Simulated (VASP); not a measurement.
# MgTl (Pm-3m) in VASP: settings compared

The runs below take MgTl through electric field gradients, with PBE, LDA, r2SCAN.

Program: VASP 6.6.1. These are calculated values, not measurements. Logs are shortened: lines on timing, memory, paths and dates and some standing lists are left out, and cuts for length are marked.

### Step 1. The structure

The structure is cubic, space group Pm-3m (No. 221). Conventional cell: a = 3.635 Å, b = 3.635 Å, c = 3.635 Å, α = 90.00°, β = 90.00°, γ = 90.00°. Mg (site symmetry m-3m) is surrounded by 8 Tl at 3.15 Å. Around Tl (site symmetry m-3m) lie 8 Mg at 3.15 Å.

### Step 2. Electric field gradients, PBE (atom 2 (Tl) moved by [0.0, 0.0, 0.05] A, PAW files)

INCAR reads:

```
SYSTEM = MgTl
ALGO     = Fast           ! electronic algorithm
EDIFF    = 1E-8           ! SCF threshold, eV
ENCUT    = 520            ! plane-wave cutoff, eV
GGA      = PE             ! functional
ISIF     = 2              ! what is computed and relaxed
ISMEAR   = -1             ! smearing method
LASPH    = .TRUE.         ! aspherical terms in the spheres
LCHARG   = .FALSE.        ! write CHGCAR
LEFG     = .TRUE.       
LREAL    = .FALSE.        ! projectors in reciprocal space
LWAVE    = .FALSE.        ! write WAVECAR
NBANDS   = 14             ! bands
NELM     = 100            ! most SCF steps
PREC     = Accurate       ! precision mode
SIGMA    = 0.08           ! smearing width, eV
```

KPOINTS reads:

```
k-points
0
G
  10 10 10
  0 0 0
```

POSCAR reads:

```
MgTl
1.0
    3.6350000000      0.0000000000      0.0000000000
    0.0000000000      3.6350000000      0.0000000000
    0.0000000000      0.0000000000      3.6350000000
Mg Tl
1 1
Direct
    0.0000000000      0.0000000000      0.0000000000
    0.5000000000      0.5000000000      0.5137551582
```

Potentials or basis: VASP PAW PBE potentials, release 64 (Mg, Tl_d).

On the command line:

```bash
$ cat potpaw_PBE.64/Mg/POTCAR potpaw_PBE.64/Tl_d/POTCAR > POTCAR
$ mpirun -np 1 vasp_std > vasp.out
```

OUTCAR:

```text
SYSTEM = MgTl
   EDIFF = 1E-8
   ENCUT = 520
   GGA = PE
   ISIF = 2
   ISMEAR = -1
   LASPH = .TRUE.
   LREAL = .FALSE.
   NELM = 100
   PREC = Accurate

 ion  position               nearest neighbor table
   1  0.000  0.000  0.000-   2 3.12   2 3.12   2 3.12   2 3.12   2 3.18   2 3.18   2 3.18   2 3.18

   2  0.500  0.500  0.514-   1 3.12   1 3.12   1 3.12   1 3.12   1 3.18   1 3.18   1 3.18   1 3.18

  LATTYP: Found a simple cubic cell.
 ALAT       =     3.6350000000

  Lattice vectors:

 A1 = (   3.6350000000,   0.0000000000,   0.0000000000)
 A2 = (   0.0000000000,   3.6350000000,   0.0000000000)
 A3 = (   0.0000000000,   0.0000000000,   3.6350000000)

Analysis of symmetry for initial positions (statically):
=====================================================================
 Subroutine PRICEL returns:
 Original cell was already a primitive cell.

 Routine SETGRP: Setting up the symmetry group for a
 simple cubic supercell.

 Subroutine GETGRP returns: Found  8 space group operations
 (whereof  8 operations were pure point group operations)
 out of a pool of 48 trial point group operations.

The static configuration has the point symmetry C_4v.

Analysis of symmetry for dynamics (positions and initial velocities):
=====================================================================
 Subroutine PRICEL returns:
 Original cell was already a primitive cell.

 Routine SETGRP: Setting up the symmetry group for a
 simple cubic supercell.

 Subroutine GETGRP returns: Found  8 space group operations
 (whereof  8 operations were pure point group operations)
 out of a pool of 48 trial point group operations.

The dynamic configuration has the point symmetry C_4v.

 Subroutine INISYM returns: Found  8 space group operations
 (whereof  8 operations are pure point group operations),
 and found     1 'primitive' translations

----------------------------------------------------------------------------------------

                                     Primitive cell

  volume of cell :      48.0301

  direct lattice vectors                    reciprocal lattice vectors
     3.635000000  0.000000000  0.000000000     0.275103164  0.000000000  0.000000000
     0.000000000  3.635000000  0.000000000     0.000000000  0.275103164  0.000000000
     0.000000000  0.000000000  3.635000000     0.000000000  0.000000000  0.275103164

  length of vectors
     3.635000000  3.635000000  3.635000000     0.275103164  0.275103164  0.275103164

  position of ions in fractional coordinates (direct lattice)
     0.000000000  0.000000000  0.000000000
     0.500000000  0.500000000  0.513755158

  ion indices of the primitive-cell ions
   primitive index   ion index
                 1           1
                 2           2

----------------------------------------------------------------------------------------

 KPOINTS: k-points

Automatic generation of k-mesh.
 Grid dimensions read from file:
 generate k-points for:   10   10   10

 Generating k-lattice:

  Cartesian coordinates                     Fractional coordinates (reciprocal lattice)
     0.027510316  0.000000000  0.000000000     0.100000000  0.000000000  0.000000000
     0.000000000  0.027510316  0.000000000     0.000000000  0.100000000  0.000000000
     0.000000000  0.000000000  0.027510316     0.000000000  0.000000000  0.100000000

  Length of vectors
     0.027510316  0.027510316  0.027510316

  Shift w.r.t. Gamma in fractional coordinates (k-lattice)
     0.000000000  0.000000000  0.000000000

 Subroutine IBZKPT returns following result:
 ===========================================

 Found    126 irreducible k-points:

 Following reciprocal coordinates:
            Coordinates               Weight
  0.000000  0.000000  0.000000      1.000000
  0.100000  0.000000  0.000000      4.000000
  0.000000  0.000000  0.100000      2.000000
  0.200000  0.000000  0.000000      4.000000
  0.000000  0.000000  0.200000      2.000000
  0.300000  0.000000  0.000000      4.000000
[... 16 lines left out ...]
  0.500000  0.100000  0.000000      4.000000
  0.000000  0.500000  0.100000      4.000000
 [... further k-points ...]
   k-points           NKPTS =    126   k-points in BZ     NKDIM =    126   number of bands    NBANDS=     14
   number of dos      NEDOS =    301   number of ions     NIONS =      2
   total plane-waves  NPLWV =  21952
   dimension x,y,z NGX =    28 NGY =   28 NGZ =   28
   dimension x,y,z NGXF=    56 NGYF=   56 NGZF=   56
   ions per type =               1   1
   NGX,Y,Z   is equivalent  to a cutoff of  12.81, 12.81, 12.81 a.u.
   NGXF,Y,Z  is equivalent  to a cutoff of  25.61, 25.61, 25.61 a.u.
 SYSTEM =  MgTl
   PREC   = accura    normal or accurate (medium, high low for compatibility)
   ISTART =      0    job   : 0-new  1-cont  2-samecut
   ICHARG =      2    charge: 1-file 2-atom 10-const
   ISPIN  =      1    spin polarized calculation?
   LNONCOLLINEAR =      F non collinear calculations
   LSORBIT =      F    spin-orbit coupling
   LASPH  =      T    aspherical Exc in radial PAW
   ENCUT  =  520.0 eV  38.22 Ry    6.18 a.u.   6.76  6.76  6.76*2*pi/ulx,y,z
   NELM   =    100;   NELMIN=  2; NELMDL= -5     # of ELM steps
   EDIFF  = 0.1E-07   stopping-criterion for ELM
   LREAL  =      F    real-space projection
   EDIFFG = 0.1E-06   stopping-criterion for IOM
   NSW    =      0    number of steps for IOM
   IBRION =     -1    ionic relax: 0-MD 1-quasi-New 2-CG
   NFREE  =      0    steps in history (QN), initial steepest desc. (CG)
   ISIF   =      2    stress and relaxation
   ISYM   =      2    0-nonsym 1-usesym 2-fastsym
   POTIM  = 0.5000    time-step for ionic-motion
   TEBEG  =    0.0;   TEEND  =   0.0 temperature during run
   PSTRESS=    0.0 pullay stress
   NELECT =      15.0000    total number of electrons
   NUPDOWN=      -1.0000    fix difference up-down
   EMIN   =  10.00;   EMAX   =-10.00  energy-range for DOS
   EFERMI =   0.00;   METHOD = LEGACY
   ISMEAR =    -1;   SIGMA  =   0.08  broadening in eV -4-tet -1-fermi 0-gaus
   EFERMI_NEDOS =   21; number of points for ismear=-14 and -15
   IALGO  =     68    algorithm
   IMIX   =      4    mixing-type and parameters
     AMIX     =   0.40;   BMIX     =  1.00
     AMIX_MAG =   1.60;   BMIX_MAG =  1.00
  volume/ion in A,a.u.               =      24.02       162.06
  Fermi-wavevector in a.u.,A,eV,Ry     =   1.110710  2.098938 16.785202  1.233678
  Thomas-Fermi vector in A             =   2.247265
   LORBIT       =      0    0 simple, 1 ext, 2 COOP (PROOUT), +10 PAW based schemes
   GGA     = PE    functional components
   LHFCALC =     F    Hartree Fock is set to
   AEXX    =    0.0000 exact exchange contribution
   IVDW    =     0    specifies the selected vdW correction
   LEPSILON=     F    determine dielectric tensor
   LRPA    =     F    only Hartree local field effects (RPA)
 non-spin polarized calculation
 RMM-DIIS sequential band-by-band and
  energy-cutoff  :      520.00
  volume of cell :       48.03
 maximum number of plane-waves:      1328
 NGX is ok and might be reduce to    28
   NGX = 13   NGY = 13   NGZ = 13

 number of electron      14.9999996 magnetization

 Free energy of the ion-electron system (eV)
  ---------------------------------------------------
  ext. energy  EPLUGINS =         0.00000000
  ---------------------------------------------------
  free energy    TOTEN  =        -3.80857226 eV

  energy without entropy =       -3.79287681  energy(sigma->0) =       -3.80072454

 E-fermi :   5.5891     XC(G=0):  -9.7322

 val. band max:        5.5525710750   @ k =   0.4000   0.3000   0.3000
 cond. band min:       5.5970729145   @ k =   0.3000   0.2000   0.5000
 fundamental gap:      0.0445018395
 Fermi energy:         5.5890736144

 k-point     1 :       0.0000    0.0000    0.0000
  band No.  band energies     occupation
      1      -6.1962      2.00000
      2      -6.1960      2.00000
      3      -5.8466      2.00000
      4      -5.8462      2.00000
      5      -5.8462      2.00000
      6      -3.9895      2.00000
      7       8.0288      0.00000
      8       8.0288      0.00000
      9       8.0312      0.00000
     10       8.9967      0.00000
     11      10.8570      0.00000
     12      10.8577      0.00000
     13      19.2055      0.00000
     14      19.2093      0.00000

 k-point     2 :       0.1000    0.0000    0.0000
  band No.  band energies     occupation
      1      -6.1928      2.00000
      2      -6.1683      2.00000
      3      -5.8592      2.00000
      4      -5.8587      2.00000
      5      -5.8448      2.00000
      6      -3.8728      2.00000
      7       6.5349      0.00001
      8       8.1619      0.00000
      9       8.1651      0.00000
     10       9.6087      0.00000
     11      10.9092      0.00000
     12      12.0049      0.00000
     13      17.8012      0.00000
     14      17.8059      0.00000

 k-point     3 :       0.0000    0.0000    0.1000
  band No.  band energies     occupation
      1      -6.1930      2.00000
      2      -6.1682      2.00000
      3      -5.8587      2.00000
      4      -5.8587      2.00000
      5      -5.8453      2.00000
      6      -3.8728      2.00000
      7       6.5364      0.00001
      8       8.1618      0.00000
      9       8.1618      0.00000
     10       9.6110      0.00000
     11      10.9097      0.00000
     12      12.0037      0.00000
     13      17.8031      0.00000
     14      17.8047      0.00000
[... 324 lines left out ...]
 k-point    23 :       0.5000    0.1000    0.0000
  band No.  band energies     occupation
      1      -6.1417      2.00000
      2      -5.9988      2.00000
      3      -5.9732      2.00000
      4      -5.9160      2.00000
      5      -5.8442      2.00000
      6      -1.6656      2.00000
      7       0.8439      2.00000
      8       8.8085      0.00000
      9      10.4291      0.00000
     10      10.4789      0.00000
     11      12.4107      0.00000
     12      12.5414      0.00000
     13      12.7713      0.00000
     14      14.6898      0.00000

 k-point    24 :       0.0000    0.5000    0.1000
  band No.  band energies     occupation
      1      -6.1418      2.00000
      2      -5.9983      2.00000
      3      -5.9737      2.00000
      4      -5.9159      2.00000
      5      -5.8443      2.00000
      6      -1.6656      2.00000
      7       0.8439      2.00000
      8       8.8104      0.00000
      9      10.4260      0.00000
     10      10.4771      0.00000
     11      12.4415      0.00000
     12      12.5432      0.00000
     13      12.7386      0.00000
     14      14.6937      0.00000

 [... further k-points ...]

------------------------ aborting loop because EDIFF is reached ----------------------------------------

  FORCE on cell =-STRESS in cart. coord.  units (eV):
  Direction    XX          YY          ZZ          XY          YZ          ZX
  --------------------------------------------------------------------------------------
  -------------------------------------------------------------------------------------
  Total        0.4790117      0.4790117      0.4693594      0.0000000      0.0000000      0.0000000
  in kB       15.9787746     15.9787746     15.6567940      0.0000000      0.0000000      0.0000000
  external PRESSURE =      15.8714477 kB  Pullay stress =       0.0000000 kB

 VOLUME and BASIS-vectors are now :
 -----------------------------------------------------------------------------
  energy-cutoff  :      520.00
  volume of cell :       48.03
      direct lattice vectors                 reciprocal lattice vectors
     3.635000000  0.000000000  0.000000000     0.275103164  0.000000000  0.000000000
     0.000000000  3.635000000  0.000000000     0.000000000  0.275103164  0.000000000
     0.000000000  0.000000000  3.635000000     0.000000000  0.000000000  0.275103164

 POSITION                                       TOTAL-FORCE (eV/Angst)
 -----------------------------------------------------------------------------------
      0.00000      0.00000      0.00000         0.000000      0.000000      0.089799
      1.81750      1.81750      1.86750         0.000000      0.000000     -0.089799
 -----------------------------------------------------------------------------------
    total drift:                                0.000000      0.000000     -0.000217

  FREE ENERGIE OF THE ION-ELECTRON SYSTEM (eV)
  ---------------------------------------------------
  free  energy   TOTEN  =        -3.8085722640 eV

  energy  without entropy=       -3.7928768086  energy(sigma->0) =       -3.80072454

 Electric field gradients (V/A^2)
---------------------------------------------------------------------
 ion       V_xx      V_yy      V_zz      V_xy      V_xz      V_yz
---------------------------------------------------------------------
   1      -0.028    -0.028     0.055    -0.000     0.000     0.000
   2      -0.402    -0.402     0.805    -0.000     0.000    -0.000
---------------------------------------------------------------------

 Electric field gradients after diagonalization (V/A^2)
 (convention: |V_zz| > |V_xx| > |V_yy|)
----------------------------------------------------------------------
 ion       V_xx      V_yy      V_zz     asymmetry (V_yy - V_xx)/ V_zz
----------------------------------------------------------------------
   1      -0.028    -0.028     0.055       0.000
   2      -0.402    -0.402     0.805       0.000
----------------------------------------------------------------------

           NMR quadrupolar parameters

 Cq : quadrupolar parameter    Cq=e*Q*V_zz/h
 eta: asymmetry parameters     (V_yy - V_xx)/ V_zz
 Q  : nuclear electric quadrupole moment in mb (millibarn)
----------------------------------------------------------------------
 ion       Cq(MHz)       eta       Q (mb)
----------------------------------------------------------------------
   1       0.000       0.000       1.000
   2       0.002       0.000       1.000
----------------------------------------------------------------------
```

Wall time 57 s (1 thread of Intel Xeon Platinum 8488C (Sapphire Rapids), shared host); peak memory 0.22 GiB.

Results:

```
Free energy            : -3.8086 eV
Pressure               : 1.6 GPa
Largest force          : 0.090 eV/Å
Band gap on the k mesh : none (metal or under the smearing width)
```

Forces in eV/Å, atoms in the order of the input:
```
Mg   0.000  0.000  0.090
Tl   0.000  0.000 -0.090
```

Electric field gradients, principal values (V/Å²):
| atom | Vxx | Vyy | Vzz |
| --- | --- | --- | --- |
| 1 Mg | -0.028 | -0.028 | 0.055 |
| 2 Tl | -0.402 | -0.402 | 0.805 |

The run has no spin-orbit coupling, so splittings on Tl are missing.

[end of part 1 of 2]
